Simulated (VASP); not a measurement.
# ZnSn31O63 (a cell with a defect) in VASP: single point with PBE

Aim: the single point of ZnSn31O63 (a cell with a defect) with PBE.

Program: VASP 6.6.1. These are calculated values, not measurements. Logs are shortened: lines on timing, memory, paths and dates and some standing lists are left out, and cuts for length are marked.

## (1) The cell of the first run

The cell holds a defect, 95 atoms: a = 11.626 Å, b = 11.626 Å, c = 13.654 Å, α = 54.04°, β = 54.04°, γ = 71.92°.

## (2) Single point, PBE

INCAR reads:

```
SYSTEM = ZnSn31O63
PREC = Accurate ; ENCUT = 520
EDIFF = 1E-6 ; ISMEAR = -1
SIGMA = 0.01 ; LREAL = Auto
LASPH = .True. ; NELM = 120
ALGO = Normal ; ISIF = 2
LWAVE = .False. ; LCHARG = .False.
GGA = PE ; NBANDS = 465
GGA_COMPAT = .False.
```

KPOINTS reads:

```
Automatic mesh
0
Gamma
  1 1 1
  0 0 0
```

POSCAR reads:

```
ZnSn31O63
1.0
    0.0000000000      9.6549200600      6.4759066800
    9.6549200600      0.0000000000      6.4759066800
    9.6549200600      9.6549200600      0.0000000000
Sn O Zn
31 63 1
Direct
    0.1255373330      0.1262216001      0.1218033240
    0.3627403106      0.3634523851      0.3764280821
    0.0001273746      0.0006513845     -0.0005496452
    0.2480438901      0.2487785783      0.2473939578
    0.1216429227      0.1222312384      0.6275966281
    0.3762317717      0.3768144849      0.8731069798
    0.0000458570      0.0007300921      0.4970590946
    0.2555766596      0.2561600730      0.7428063477
    0.1239704558      0.6264903615      0.1253672849
    0.3784147003      0.8716481099      0.3743367594
    0.0010134523      0.5016743818     -0.0007028452
    0.2496522136      0.7511202563      0.2500835782
    0.1291172939      0.6223748262      0.6235537827
    0.3742992192      0.8767907875      0.8750837247
   -0.0008732933      0.4997417469      0.5011875415
    0.2509789528      0.7498382645      0.7491655402
    0.6259204460      0.1245550167      0.1254373702
    0.8709130790      0.3790884650      0.3743676078
    0.5010248768      0.0016244216     -0.0006540429
    0.7503991017      0.2503907468      0.2501281233
    0.6216684756      0.1298011861      0.6236902450
    0.8762656630      0.3748580930      0.8751000046
    0.4991142235     -0.0001641145      0.5011972405
    0.7492861495      0.2514574445      0.7492494948
    0.6373658491      0.6380388587      0.1018464721
    0.8745771156      0.8752632527      0.3727764684
    0.5001621557      0.5005986917     -0.0009651670
    0.7446453512      0.7452753185      0.2537683586
    0.6239138179      0.6244942059      0.6254926840
    0.8785522798      0.8790928065      0.8707363682
    0.7520269137      0.7526878723      0.7434607008
    0.0269614034      0.2226138519      0.3726147944
    0.2797388116      0.4717366666      0.1306028686
    0.2219729412      0.0275929675      0.3726464786
    0.4710585469      0.2802607710      0.1307250853
    0.0001413163      0.0006635738      0.1520267784
    0.2424504774      0.2431522596      0.4056502876
    0.0000873027      0.0007279040      0.3430387344
    0.2506353386      0.2511797537      0.0939698567
    0.0303623364      0.2226233939      0.8725789010
    0.2800281962      0.4733372049      0.6158894933
    0.2220620017      0.0309780981      0.8725374453
    0.4727541831      0.2807892260      0.6158819117
    0.0000734527      0.0006945614      0.6515605830
    0.2508873079      0.2515034544      0.9020435223
    0.0000645781      0.0007543034      0.8463424205
    0.2486948985      0.2491641859      0.5936044428
    0.0292372521      0.7204784647      0.3738923098
    0.2803027570      0.9715419841      0.1228114989
    0.2260045935      0.5266929077      0.3770163338
    0.4741193723      0.7747798509      0.1288419713
    0.0041841018      0.4989629358      0.1518068165
    0.2478531814      0.7529177426      0.4015470744
    0.0014869434      0.4997413491      0.3468587007
    0.2506174782      0.7501811629      0.0973637075
    0.0289083764      0.7231624882      0.8745416629
    0.2776283321      0.9718881671      0.6257213601
    0.2212794938      0.5294194823      0.8755077810
    0.4713688707      0.7795155211      0.6254514143
   -0.0040020672      0.5023444359      0.6541959847
    0.2515281127      0.7493034112      0.9038810264
   -0.0012863820      0.5016875735      0.8472968768
    0.2493202353      0.7514116963      0.5960592630
    0.5260035239      0.2265630144      0.3769842977
    0.7741676760      0.4747344070      0.1289204605
    0.7198463111      0.0298767493      0.3738462453
    0.9708758209      0.2809416867      0.1227584960
    0.4984406885      0.0047414833      0.1517903510
    0.7522912050      0.2484198768      0.4015914700
    0.4991797218      0.0019291596      0.3469267545
    0.7495005713      0.2512590606      0.0973876583
    0.5288242133      0.2218814352      0.8754048555
    0.7788735499      0.4719372336      0.6253721086
    0.7225541821      0.0294579075      0.8745283108
    0.9713067866      0.2782693182      0.6257841884
    0.5017239162     -0.0033031517      0.6541799537
    0.7485737408      0.2522156480      0.9039269670
    0.5010770776     -0.0007007081      0.8473173395
    0.7509345537      0.2498677708      0.5960465577
    0.5274326809      0.7206490635      0.3684678849
    0.7781633252      0.9704511381      0.1247374336
    0.7200567328      0.5281135977      0.3685153906
    0.9698461565      0.7787345547      0.1247157381
    0.5001593066      0.5006440865      0.1670882873
    0.7492407025      0.7498987705      0.4037014679
    0.7515509896      0.7521894353      0.0906906180
    0.5290520226      0.7210478489      0.8812850292
    0.7781943720      0.9738010027      0.6214139860
    0.7204874182      0.5296721565      0.8813000962
    0.9731789818      0.7788186346      0.6214037972
    0.5000072995      0.5007732010      0.6594957477
    0.7577208993      0.7582449625      0.8904677043
    0.5001120212      0.5006124842      0.8495854745
    0.7495780055      0.7501598481      0.5950039809
    0.4998949088      0.5008945188      0.5157828976
```

Potentials or basis: VASP PAW PBE potentials, release 64 (Sn_d, O, Zn).

On the command line:

```
cat potpaw_PBE.64/Sn_d/POTCAR potpaw_PBE.64/O/POTCAR potpaw_PBE.64/Zn/POTCAR > POTCAR
mpirun -np 1 vasp_gam > vasp.out
```

OUTCAR:

```text
SYSTEM = ZnSn31O63
   PREC = Accurate
   ENCUT = 520
   EDIFF = 1E-6
   ISMEAR = -1
   LREAL = Auto
   LASPH = .True.
   NELM = 120
   ISIF = 2
   GGA = PE

 ion  position               nearest neighbor table
   1  0.126  0.126  0.122-  45 2.07  36 2.08  38 2.09  39 2.09  67 2.11  49 2.11   6 3.25  26 3.25
                             4 3.74   3 3.75
   2  0.363  0.363  0.376-  37 1.99  84 2.03  47 2.04  50 2.06  64 2.06   5 3.13  25 3.56   4 3.64
                            15 3.72  23 3.72  27 3.73
   3  0.000  0.001  0.999-  36 2.08  46 2.09  83 2.09  42 2.09  81 2.09  40 2.09  28 3.31   8 3.31
                             1 3.75  26 3.75
   4  0.248  0.249  0.247-  39 2.06  32 2.08  34 2.08  37 2.09  33 2.11  35 2.11   7 3.21  27 3.26
                             2 3.64   1 3.74   6 3.75
   5  0.122  0.122  0.628-  46 2.06  44 2.06  47 2.08  37 2.09  57 2.09  75 2.09   2 3.13  30 3.15
[... 114 lines left out ...]
  93  0.500  0.501  0.850-  27 2.04  29 2.11   6 2.11
  94  0.750  0.750  0.595-  31 2.06  29 2.08  26 2.09
  95  0.500  0.501  0.516-  91 1.96  80 2.10  41 2.10  43 2.10  82 2.10   8 3.18  28 3.18

  LATTYP: Found a body centered tetragonal cell.
 ALAT       =    13.6541188925
 C/A-ratio  =     0.9485645659

  Lattice vectors:

 A1 = (   0.0000000000,  -9.6549200600,  -6.4759066800)
 A2 = (   0.0000000000,   9.6549200600,  -6.4759066800)
 A3 = (   9.6549200600,   0.0000000000,   6.4759066800)

Analysis of symmetry for initial positions (statically):
=====================================================================
 Subroutine PRICEL returns:
 Original cell was already a primitive cell.

 Routine SETGRP: Setting up the symmetry group for a
 body centered tetragonal supercell.

 Subroutine GETGRP returns: Found  1 space group operations
 (whereof  1 operations were pure point group operations)
 out of a pool of 16 trial point group operations.

The static configuration has the point symmetry C_1 .

Analysis of symmetry for dynamics (positions and initial velocities):
=====================================================================
 Subroutine PRICEL returns:
 Original cell was already a primitive cell.

 Routine SETGRP: Setting up the symmetry group for a
 body centered tetragonal supercell.

 Subroutine GETGRP returns: Found  1 space group operations
 (whereof  1 operations were pure point group operations)
 out of a pool of 16 trial point group operations.

The dynamic configuration has the point symmetry C_1 .

 Subroutine INISYM returns: Found  1 space group operations
 (whereof  1 operations are pure point group operations),
 and found     1 'primitive' translations

----------------------------------------------------------------------------------------

                                     Primitive cell

  volume of cell :    1207.3354

  direct lattice vectors                    reciprocal lattice vectors
     0.000000000  9.654920060  6.475906680    -0.051787068  0.051787068  0.077209266
     9.654920060  0.000000000  6.475906680     0.051787068 -0.051787068  0.077209266
     9.654920060  9.654920060  0.000000000     0.051787068  0.051787068 -0.077209266

  length of vectors
    11.625611756 11.625611756 13.654118892     0.106419319  0.106419319  0.106419319

  position of ions in fractional coordinates (direct lattice)
     0.125537333  0.126221600  0.121803324
     0.362740311  0.363452385  0.376428082
[... 221 lines left out ...]
   number of dos      NEDOS =    301   number of ions     NIONS =     95
   total plane-waves  NPLWV = 874800
   dimension x,y,z NGX =    90 NGY =   90 NGZ =  108
   dimension x,y,z NGXF=   180 NGYF=  180 NGZF=  216
   ions per type =              31  63   1
   NGX,Y,Z   is equivalent  to a cutoff of  12.87, 12.87, 13.15 a.u.
   NGXF,Y,Z  is equivalent  to a cutoff of  25.74, 25.74, 26.30 a.u.
 SYSTEM =  ZnSn31O63
   PREC   = accura    normal or accurate (medium, high low for compatibility)
   ISTART =      0    job   : 0-new  1-cont  2-samecut
   ICHARG =      2    charge: 1-file 2-atom 10-const
   ISPIN  =      1    spin polarized calculation?
   LNONCOLLINEAR =      F non collinear calculations
   LSORBIT =      F    spin-orbit coupling
   LASPH  =      T    aspherical Exc in radial PAW
   ENCUT  =  520.0 eV  38.22 Ry    6.18 a.u.  21.62 21.62 25.39*2*pi/ulx,y,z
   NELM   =    120;   NELMIN=  2; NELMDL= -5     # of ELM steps
   EDIFF  = 0.1E-05   stopping-criterion for ELM
   LREAL  =      T    real-space projection
   EDIFFG = 0.1E-04   stopping-criterion for IOM
   NSW    =      0    number of steps for IOM
   IBRION =     -1    ionic relax: 0-MD 1-quasi-New 2-CG
   NFREE  =      0    steps in history (QN), initial steepest desc. (CG)
   ISIF   =      2    stress and relaxation
   ISYM   =      2    0-nonsym 1-usesym 2-fastsym
   POTIM  = 0.5000    time-step for ionic-motion
   TEBEG  =    0.0;   TEEND  =   0.0 temperature during run
   PSTRESS=    0.0 pullay stress
   NELECT =     824.0000    total number of electrons
   NUPDOWN=      -1.0000    fix difference up-down
   EMIN   =  10.00;   EMAX   =-10.00  energy-range for DOS
   EFERMI =   0.00;   METHOD = LEGACY
   ISMEAR =    -1;   SIGMA  =   0.01  broadening in eV -4-tet -1-fermi 0-gaus
   EFERMI_NEDOS =   21; number of points for ismear=-14 and -15
   IALGO  =     38    algorithm
   IMIX   =      4    mixing-type and parameters
     AMIX     =   0.40;   BMIX     =  1.00
     AMIX_MAG =   1.60;   BMIX_MAG =  1.00
  volume/ion in A,a.u.               =      12.71        85.76
  Fermi-wavevector in a.u.,A,eV,Ry     =   1.441367  2.723789 28.266633  2.077539
  Thomas-Fermi vector in A             =   2.560007
   LORBIT       =      0    0 simple, 1 ext, 2 COOP (PROOUT), +10 PAW based schemes
   GGA     = PE    functional components
   LHFCALC =     F    Hartree Fock is set to
   AEXX    =    0.0000 exact exchange contribution
   IVDW    =     0    specifies the selected vdW correction
   LEPSILON=     F    determine dielectric tensor
   LRPA    =     F    only Hartree local field effects (RPA)
 non-spin polarized calculation
  energy-cutoff  :      520.00
  volume of cell :     1207.34
 maximum number of plane-waves:     16247
 NGX is ok and might be reduce to    90
   NGX = 43   NGY = 43   NGZ = 51

 number of electron     823.9999982 magnetization

 Free energy of the ion-electron system (eV)
  ---------------------------------------------------
  ext. energy  EPLUGINS =         0.00000000
  ---------------------------------------------------
  free energy    TOTEN  =      -583.58118485 eV

  energy without entropy =     -583.58118485  energy(sigma->0) =     -583.58118485

 E-fermi :   5.6734     XC(G=0): -10.8950

 val. band max:        5.4663722509   @ k =   0.0000   0.0000   0.0000
 cond. band min:       5.8804555293   @ k =   0.0000   0.0000   0.0000
 fundamental gap:      0.4140832784
 Fermi energy:         5.6733830985

 k-point     1 :       0.0000    0.0000    0.0000
  band No.  band energies     occupation
      1     -16.1070      2.00000
      2     -15.9971      2.00000
      3     -15.9843      2.00000
      4     -15.8564      2.00000
      5     -15.6820      2.00000
      6     -15.6696      2.00000
[... 416 lines left out ...]
    423       9.3299      0.00000
    424       9.3956      0.00000
 [bands above 424 left out]

------------------------ aborting loop because EDIFF is reached ----------------------------------------

  FORCE on cell =-STRESS in cart. coord.  units (eV):
  Direction    XX          YY          ZZ          XY          YZ          ZX
  --------------------------------------------------------------------------------------
  -------------------------------------------------------------------------------------
  Total        1.7954600      1.8107271      6.3394899      9.1321957      0.0302448      0.0378406
  in kB        2.3826397      2.4028996      8.4127300     12.1187507      0.0401359      0.0502158
  external PRESSURE =       4.3994231 kB  Pullay stress =       0.0000000 kB

 VOLUME and BASIS-vectors are now :
 -----------------------------------------------------------------------------
  energy-cutoff  :      520.00
  volume of cell :     1207.34
      direct lattice vectors                 reciprocal lattice vectors
     0.000000000  9.654920060  6.475906680    -0.051787068  0.051787068  0.077209266
     9.654920060  0.000000000  6.475906680     0.051787068 -0.051787068  0.077209266
     9.654920060  9.654920060  0.000000000     0.051787068  0.051787068 -0.077209266

 POSITION                                       TOTAL-FORCE (eV/Angst)
 -----------------------------------------------------------------------------------
      2.39466      2.38805      1.63037         0.004865      0.006658      0.007808
      7.14349      7.13661      4.70276         0.011128      0.017344      0.006761
      9.65590      9.65084      0.00504         0.000887     -0.003163      0.007152
      4.79051      4.78341      3.21738         0.011685      0.024559      0.000334
      7.23953      7.23385      1.57931        -0.005194     -0.008007      0.019037
     12.06789     12.06227      4.87666         0.010884      0.001710      0.004771
[... 87 lines left out ...]
     12.98745     12.98183      9.71216         0.010042      0.008608     -0.004746
      9.81594      9.80629      6.48102        -0.020335     -0.011801      0.001722
 -----------------------------------------------------------------------------------
    total drift:                               -0.015916     -0.005071      0.002649

  FREE ENERGIE OF THE ION-ELECTRON SYSTEM (eV)
  ---------------------------------------------------
  free  energy   TOTEN  =      -583.5811848537 eV

  energy  without entropy=     -583.5811848529  energy(sigma->0) =     -583.58118485
```

Run time: 62 min. Hardware: 1 thread of AMD EPYC 7R13, shared host; peak memory 1.6 GiB.

What came out:

- Free energy: -583.5812 eV
- Pressure: 0.4 GPa
- Largest force: 0.058 eV/Å

Forces in eV/Å, atoms in the order of the input:
```
Sn   0.005  0.007  0.008
Sn   0.011  0.017  0.007
Sn   0.001 -0.003  0.007
Sn   0.012  0.025  0.000
Sn  -0.005 -0.008  0.019
Sn   0.011  0.002  0.005
Sn   0.011  0.006  0.002
Sn   0.007  0.000 -0.012
Sn  -0.003 -0.003 -0.002
Sn   0.010 -0.006 -0.002
Sn   0.004  0.003  0.000
Sn   0.006  0.013  0.006
Sn   0.019 -0.004 -0.004
Sn   0.003 -0.013  0.010
Sn  -0.004  0.009 -0.003
Sn   0.009 -0.005 -0.006
Sn  -0.007 -0.007 -0.009
Sn  -0.012  0.022  0.005
Sn  -0.009  0.013  0.003
Sn  -0.002  0.013 -0.001
Sn  -0.016  0.019  0.006
Sn  -0.006 -0.004  0.006
Sn  -0.002 -0.002 -0.016
Sn  -0.002 -0.002  0.002
Sn   0.013  0.022 -0.019
Sn   0.009  0.011 -0.009
Sn   0.015  0.009  0.001
Sn   0.003 -0.003  0.006
Sn   0.006  0.001  0.004
Sn  -0.005 -0.009 -0.018
Sn   0.008  0.015  0.002
O    0.028 -0.028 -0.008
O    0.018 -0.009  0.000
O   -0.021  0.023 -0.005
O   -0.010  0.019 -0.002
O   -0.010 -0.010 -0.001
O   -0.039 -0.037 -0.021
O    0.001  0.003 -0.002
O    0.006  0.004  0.002
O    0.002 -0.008  0.005
O   -0.003 -0.014  0.013
O   -0.012  0.006  0.005
O   -0.012 -0.006  0.010
O   -0.033 -0.033 -0.001
O   -0.015 -0.018 -0.002
O    0.027  0.030 -0.001
O    0.037  0.034 -0.017
O    0.005 -0.015 -0.002
O    0.009 -0.013  0.003
O    0.004 -0.005  0.006
O    0.007 -0.003 -0.008
O   -0.016 -0.008 -0.007
O   -0.008 -0.020  0.005
O    0.013  0.014  0.003
O    0.008  0.013 -0.004
O    0.011 -0.012  0.001
O    0.014 -0.011 -0.002
O   -0.025  0.024  0.003
O   -0.021  0.023 -0.001
O   -0.008 -0.016  0.002
O   -0.015 -0.009 -0.001
O    0.012  0.008 -0.004
O    0.015  0.006  0.001
O    0.005 -0.003  0.013
O    0.003 -0.001 -0.004
O   -0.011  0.006  0.005
O   -0.013  0.010  0.003
O   -0.004 -0.015 -0.002
O   -0.012 -0.006  0.001
O    0.018  0.012  0.009
O    0.021  0.011  0.004
O    0.021 -0.022  0.005
O    0.022 -0.020 -0.005
O   -0.012  0.013  0.000
O   -0.013  0.015 -0.003
O   -0.014 -0.005  0.003
O   -0.010 -0.011  0.001
O    0.012  0.014 -0.008
O    0.010  0.016 -0.003
O    0.004 -0.020 -0.010
O    0.006 -0.006 -0.006
O   -0.016 -0.002 -0.018
O   -0.006  0.008 -0.008
O   -0.027 -0.029 -0.002
O   -0.018 -0.016  0.005
O    0.034  0.033  0.017
O    0.016 -0.004  0.001
O    0.033 -0.031  0.004
O   -0.010  0.018  0.004
O   -0.026  0.029  0.006
O   -0.024 -0.023  0.000
O   -0.038 -0.039  0.021
O    0.002  0.004 -0.003
O    0.010  0.009 -0.005
Zn  -0.020 -0.012  0.002
```

Caveat: the k points lie up to 0.67 Å⁻¹ apart; spin-orbit coupling is left out, which moves the levels of the heavy elements.
